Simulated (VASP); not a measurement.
# Cu3Ni7N2 in VASP: work function with PBE

Aim: the work function of Cu3Ni7N2 with PBE.

Everything below comes from runs of VASP 6.6.1. Logs are shortened: lines on timing, memory, paths and dates and some standing lists are left out, and cuts for length are marked.

## Step 1: The cell of the first run

The cell holds a slab with vacuum, 12 atoms: a = 3.702 Å, b = 3.702 Å, c = 22.404 Å, α = 90.00°, β = 90.00°, γ = 90.00°.

## Step 2: Work function, PBE, collinear spin, ferromagnetic start (the (1 0 0) slab of CuNi3N, cut from the database cell, not relaxed)

INCAR

```
SYSTEM = Cu3Ni7N2
PREC = Accurate
ENCUT = 520
EDIFF = 1E-6
ISMEAR = 0
SIGMA = 0.05
LREAL = .False.
LASPH = .True.
NELM = 150
ALGO = Normal
ISIF = 2
LWAVE = .False.
LCHARG = .True.
ISPIN = 2
MAGMOM = 0.6 0.6 0.6 1 1 1 1 1 1 1 0 0
LORBIT = 11
LMAXMIX = 4
LDIPOL = .True.
IDIPOL = 3
DIPOL = 0.5 0.5 0.500
GGA = PE
LELF = .True.
LVHAR = .True.
LVACPOTAV = .True.
```

KPOINTS

```
Automatic mesh
0
Gamma
  7 7 1
  0 0 0
```

POSCAR

```
Cu3Ni7N2
1.0
    3.7021274633      0.0000000000      0.0000000000
    0.0000000000      3.7021274633      0.0000000000
    0.0000000000      0.0000000000     22.4042549266
Cu Ni N
3 7 2
Direct
    0.0000000000      0.0000000000      0.3347578406
    0.0000000000      0.0000000000      0.5000000000
    0.0000000000      0.0000000000      0.6652421594
    0.5000000000      0.5000000000      0.3347578406
    0.5000000000      0.0000000000      0.4173789203
    0.0000000000      0.5000000000      0.4173789203
    0.5000000000      0.5000000000      0.5000000000
    0.5000000000      0.0000000000      0.5826210797
    0.0000000000      0.5000000000      0.5826210797
    0.5000000000      0.5000000000      0.6652421594
    0.5000000000      0.5000000000      0.4173789203
    0.5000000000      0.5000000000      0.5826210797
```

Potentials or basis: VASP PAW PBE potentials, release 64 (Cu, Ni, N).

Started as:

```
> cat potpaw_PBE.64/Cu/POTCAR potpaw_PBE.64/Ni/POTCAR potpaw_PBE.64/N/POTCAR > POTCAR
> mpirun -np 1 vasp_std > vasp.out
```

OUTCAR:

```text
SYSTEM = Cu3Ni7N2
   PREC = Accurate
   ENCUT = 520
   EDIFF = 1E-6
   ISMEAR = 0
   LREAL = .False.
   LASPH = .True.
   NELM = 150
   ISIF = 2
   ISPIN = 2
   LORBIT = 11
   GGA = PE

 ion  position               nearest neighbor table
   1  0.000  0.000  0.335-   4 2.62   4 2.62   4 2.62   4 2.62   6 2.62   6 2.62   5 2.62   5 2.62

   2  0.000  0.000  0.500-   7 2.62   7 2.62   7 2.62   7 2.62   9 2.62   6 2.62   6 2.62   9 2.62
                             5 2.62   5 2.62   8 2.62   8 2.62
   3  0.000  0.000  0.665-  10 2.62  10 2.62  10 2.62  10 2.62   9 2.62   8 2.62   8 2.62   9 2.62

   4  0.500  0.500  0.335-  11 1.85   1 2.62   1 2.62   1 2.62   1 2.62   5 2.62   5 2.62   6 2.62
                             6 2.62
   5  0.500  0.000  0.417-  11 1.85  11 1.85   6 2.62   6 2.62   6 2.62   6 2.62   2 2.62   2 2.62
                             7 2.62   7 2.62   1 2.62   4 2.62   1 2.62   4 2.62
   6  0.000  0.500  0.417-  11 1.85  11 1.85   5 2.62   5 2.62   5 2.62   5 2.62   2 2.62   7 2.62
                             2 2.62   7 2.62   1 2.62   4 2.62   1 2.62   4 2.62
   7  0.500  0.500  0.500-  11 1.85  12 1.85   2 2.62   2 2.62   2 2.62   2 2.62   6 2.62   8 2.62
                             5 2.62   8 2.62   9 2.62   6 2.62   9 2.62   5 2.62
   8  0.500  0.000  0.583-  12 1.85  12 1.85   9 2.62   9 2.62   9 2.62   9 2.62   7 2.62   2 2.62
                             7 2.62   2 2.62   3 2.62   3 2.62  10 2.62  10 2.62
   9  0.000  0.500  0.583-  12 1.85  12 1.85   8 2.62   8 2.62   8 2.62   8 2.62   7 2.62   7 2.62
                             2 2.62   2 2.62   3 2.62  10 2.62   3 2.62  10 2.62
  10  0.500  0.500  0.665-  12 1.85   3 2.62   3 2.62   3 2.62   3 2.62   8 2.62   8 2.62   9 2.62
                             9 2.62
  11  0.500  0.500  0.417-   5 1.85   6 1.85   5 1.85   6 1.85   7 1.85   4 1.85
  12  0.500  0.500  0.583-   8 1.85   9 1.85   8 1.85   9 1.85   7 1.85  10 1.85

  LATTYP: Found a simple tetragonal cell.
 ALAT       =     3.7021274633
 C/A-ratio  =     6.0517243527

  Lattice vectors:

 A1 = (   3.7021274633,   0.0000000000,   0.0000000000)
 A2 = (   0.0000000000,   3.7021274633,   0.0000000000)
 A3 = (   0.0000000000,   0.0000000000,  22.4042549266)

Analysis of symmetry for initial positions (statically):
=====================================================================
 Subroutine PRICEL returns:
 Original cell was already a primitive cell.

 Routine SETGRP: Setting up the symmetry group for a
 simple tetragonal supercell.

 Subroutine GETGRP returns: Found 16 space group operations
 (whereof 16 operations were pure point group operations)
 out of a pool of 16 trial point group operations.

The static configuration has the point symmetry D_4h.

Analysis of symmetry for dynamics (positions and initial velocities):
=====================================================================
 Subroutine PRICEL returns:
 Original cell was already a primitive cell.

 Routine SETGRP: Setting up the symmetry group for a
 simple tetragonal supercell.

 Subroutine GETGRP returns: Found 16 space group operations
 (whereof 16 operations were pure point group operations)
 out of a pool of 16 trial point group operations.

The dynamic configuration has the point symmetry D_4h.

Analysis of structural, dynamic, and magnetic symmetry:
=====================================================================
 Subroutine PRICEL returns:
 Original cell was already a primitive cell.

 Routine SETGRP: Setting up the symmetry group for a
 simple tetragonal supercell.

 Subroutine GETGRP returns: Found 16 space group operations
 (whereof 16 operations were pure point group operations)
 out of a pool of 16 trial point group operations.

The overall configuration has the point symmetry D_4h.

 Subroutine INISYM returns: Found 16 space group operations
 (whereof 16 operations are pure point group operations),
 and found     1 'primitive' translations

----------------------------------------------------------------------------------------

                                     Primitive cell

  volume of cell :     307.0671

  direct lattice vectors                    reciprocal lattice vectors
     3.702127463  0.000000000  0.000000000     0.270114957  0.000000000  0.000000000
     0.000000000  3.702127463  0.000000000     0.000000000  0.270114957  0.000000000
     0.000000000  0.000000000 22.404254927     0.000000000  0.000000000  0.044634379

  length of vectors
[... 95 lines left out ...]
   POTIM  = 0.5000    time-step for ionic-motion
   TEBEG  =    0.0;   TEEND  =   0.0 temperature during run
   PSTRESS=    0.0 pullay stress
   NELECT =     113.0000    total number of electrons
   NUPDOWN=      -1.0000    fix difference up-down
   EMIN   =  10.00;   EMAX   =-10.00  energy-range for DOS
   EFERMI =   0.00;   METHOD = LEGACY
   ISMEAR =     0;   SIGMA  =   0.05  broadening in eV -4-tet -1-fermi 0-gaus
   EFERMI_NEDOS =   21; number of points for ismear=-14 and -15
   IALGO  =     38    algorithm
   IMIX   =      4    mixing-type and parameters
     AMIX     =   0.40;   BMIX     =  1.00
     AMIX_MAG =   1.60;   BMIX_MAG =  1.00
  volume/ion in A,a.u.               =      25.59       172.68
  Fermi-wavevector in a.u.,A,eV,Ry     =   1.173158  2.216947 18.725699  1.376300
  Thomas-Fermi vector in A             =   2.309576
   LORBIT       =     11    0 simple, 1 ext, 2 COOP (PROOUT), +10 PAW based schemes
   GGA     = PE    functional components
   LHFCALC =     F    Hartree Fock is set to
   AEXX    =    0.0000 exact exchange contribution
   IVDW    =     0    specifies the selected vdW correction
   LEPSILON=     F    determine dielectric tensor
   LRPA    =     F    only Hartree local field effects (RPA)
 spin polarized calculation
 Gauss-broadening in eV      SIGMA  =   0.05
  energy-cutoff  :      520.00
  volume of cell :      307.07
 maximum number of plane-waves:      8300
 NGX is ok and might be reduce to    28
   NGX = 13   NGY = 13   NGZ = 83

 number of electron     112.9999970 magnetization      -0.0000915

 number of electron     112.9999970 magnetization       0.0008134

 dipolmoment           0.000000      0.000000     -0.000000 electrons x Angstroem

 Free energy of the ion-electron system (eV)
  ---------------------------------------------------
  ext. energy  EPLUGINS =         0.00000000
  ---------------------------------------------------
  free energy    TOTEN  =       -62.73239372 eV

  energy without entropy =      -62.71820427  energy(sigma->0) =      -62.72529900

 E-fermi :   0.8718     XC(G=0):  -6.1437

 val. band max:        0.8704847787   @ k =   0.4286   0.2857   0.0000
 cond. band min:       0.8977001788   @ k =   0.1429   0.0000   0.0000
 fundamental gap:      0.0272154001
 Fermi energy:         0.8718192730

 spin component 1

 k-point     1 :       0.0000    0.0000    0.0000
  band No.  band energies     occupation
      1     -16.7225      1.00000
      2     -16.4567      1.00000
      3      -6.9440      1.00000
      4      -5.7010      1.00000
      5      -5.6957      1.00000
      6      -4.9228      1.00000
[... 699 lines left out ...]
     67       4.6545      0.00000
     68       5.0424      0.00000
 Fermi energy:         0.8718192730

 spin component 2

 k-point     1 :       0.0000    0.0000    0.0000
  band No.  band energies     occupation
      1     -16.7225      1.00000
      2     -16.4567      1.00000
      3      -6.9439      1.00000
      4      -5.7010      1.00000
      5      -5.6957      1.00000
      6      -4.9227      1.00000
[... 699 lines left out ...]
     67       4.6547      0.00000
     68       5.0425      0.00000
 [bands above 68 left out]

------------------------ aborting loop because EDIFF is reached ----------------------------------------

  FORCE on cell =-STRESS in cart. coord.  units (eV):
  Direction    XX          YY          ZZ          XY          YZ          ZX
  --------------------------------------------------------------------------------------
  -------------------------------------------------------------------------------------
  Total       -0.1038063     -0.1038063      0.9689409      0.0000000      0.0000000     -0.0000000
  in kB       -0.5416278     -0.5416278      5.0556223      0.0000000      0.0000000     -0.0000000
  external PRESSURE =       1.3241222 kB  Pullay stress =       0.0000000 kB

 VOLUME and BASIS-vectors are now :
 -----------------------------------------------------------------------------
  energy-cutoff  :      520.00
  volume of cell :      307.07
      direct lattice vectors                 reciprocal lattice vectors
     3.702127463  0.000000000  0.000000000     0.270114957  0.000000000  0.000000000
     0.000000000  3.702127463  0.000000000     0.000000000  0.270114957  0.000000000
     0.000000000  0.000000000 22.404254927     0.000000000  0.000000000  0.044634379

 POSITION                                       TOTAL-FORCE (eV/Angst)
 -----------------------------------------------------------------------------------
      0.00000      0.00000      7.50000        -0.000000      0.000000      0.001861
      0.00000      0.00000     11.20213        -0.000000      0.000000     -0.000000
      0.00000      0.00000     14.90425         0.000000     -0.000000     -0.001861
      1.85106      1.85106      7.50000        -0.000000     -0.000000      0.315191
      1.85106      0.00000      9.35106         0.000000     -0.000000     -0.004955
      0.00000      1.85106      9.35106        -0.000000      0.000000     -0.004955
      1.85106      1.85106     11.20213        -0.000000      0.000000     -0.000000
      1.85106      0.00000     13.05319        -0.000000     -0.000000      0.004955
      0.00000      1.85106     13.05319         0.000000      0.000000      0.004955
      1.85106      1.85106     14.90425        -0.000000      0.000000     -0.315191
      1.85106      1.85106      9.35106         0.000000      0.000000     -0.898901
      1.85106      1.85106     13.05319        -0.000000     -0.000000      0.898901
 -----------------------------------------------------------------------------------
    total drift:                                0.000000      0.000000      0.000000

  FREE ENERGIE OF THE ION-ELECTRON SYSTEM (eV)
  ---------------------------------------------------
  free  energy   TOTEN  =       -62.7323937228 eV

  energy  without entropy=      -62.7182042736  energy(sigma->0) =      -62.72529900

 vacuum level on the upper side and lower side of the slab         5.420         5.420

 total charge

# of ion       s       p       d       tot
------------------------------------------
    1        0.412   0.234   9.230   9.877
    2        0.409   0.333   9.225   9.968
    3        0.412   0.234   9.230   9.877
    4        0.402   0.346   8.436   9.183
    5        0.445   0.587   8.454   9.486
    6        0.445   0.587   8.454   9.486
    7        0.441   0.581   8.473   9.495
    8        0.445   0.587   8.454   9.486
    9        0.445   0.587   8.454   9.486
   10        0.402   0.346   8.436   9.183
   11        1.245   2.509   0.000   3.754
   12        1.245   2.509   0.000   3.754
--------------------------------------------------
tot          6.747   9.438  86.848 103.033

 magnetization (x)

# of ion       s       p       d       tot
------------------------------------------
    1        0.000   0.000  -0.000  -0.000
    2       -0.000   0.000  -0.000  -0.000
    3        0.000   0.000  -0.000  -0.000
    4        0.000   0.000   0.000   0.000
    5        0.000   0.000   0.000   0.000
    6        0.000   0.000   0.000   0.000
    7       -0.000   0.000   0.000   0.000
    8        0.000   0.000   0.000   0.000
    9        0.000   0.000   0.000   0.000
   10        0.000   0.000   0.000   0.000
   11        0.000   0.000   0.000   0.000
   12        0.000   0.000   0.000   0.000
--------------------------------------------------
tot          0.000   0.000   0.000   0.001
```

It took 16 min on 1 thread of Intel Xeon Platinum 8488C (Sapphire Rapids), shared host; peak memory 0.63 GiB.

Results:

| Item | Value |
| --- | --- |
| Free energy | -62.7324 eV |
| Largest force | 0.899 eV/Å |
| Band gap on the k mesh | none (metal or under the smearing width) |
| Net moment | 0.00 μB per cell |
| Valence electrons inside the program's atomic spheres | Cu 9.88, 9.97; Ni 9.18, 9.49; N 3.75 |
| Work function of the upper face | 4.55 eV |
| Work function of the lower face | 4.55 eV |

Forces on the atoms (eV/Å):
```
Cu   0.000  0.000  0.002
Cu   0.000  0.000  0.000
Cu   0.000  0.000 -0.002
Ni   0.000  0.000  0.315
Ni   0.000  0.000 -0.005
Ni   0.000  0.000 -0.005
Ni   0.000  0.000  0.000
Ni   0.000  0.000  0.005
Ni   0.000  0.000  0.005
Ni   0.000  0.000 -0.315
N    0.000  0.000 -0.899
N    0.000  0.000  0.899
```

Levels at points of the mesh, in eV from the Fermi level:
Spin up:
| k point | band 53 | band 54 | band 55 | band 56 | band 57 | band 58 | band 59 | band 60 | band 61 | band 62 |
| --- | --- | --- | --- | --- | --- | --- | --- | --- | --- | --- |
| (0.00, 0.00, 0.00) | -0.48 | -0.46 | -0.37 | -0.29 | -0.27 | -0.26 | -0.05 | -0.05 | 2.28 | 2.43 |
Spin down:
```
           k point  band 53  band 54  band 55  band 56  band 57  band 58  band 59  band 60  band 61  band 62
(0.00, 0.00, 0.00)    -0.48    -0.46    -0.37    -0.29    -0.27    -0.26    -0.05    -0.05     2.28     2.43
```
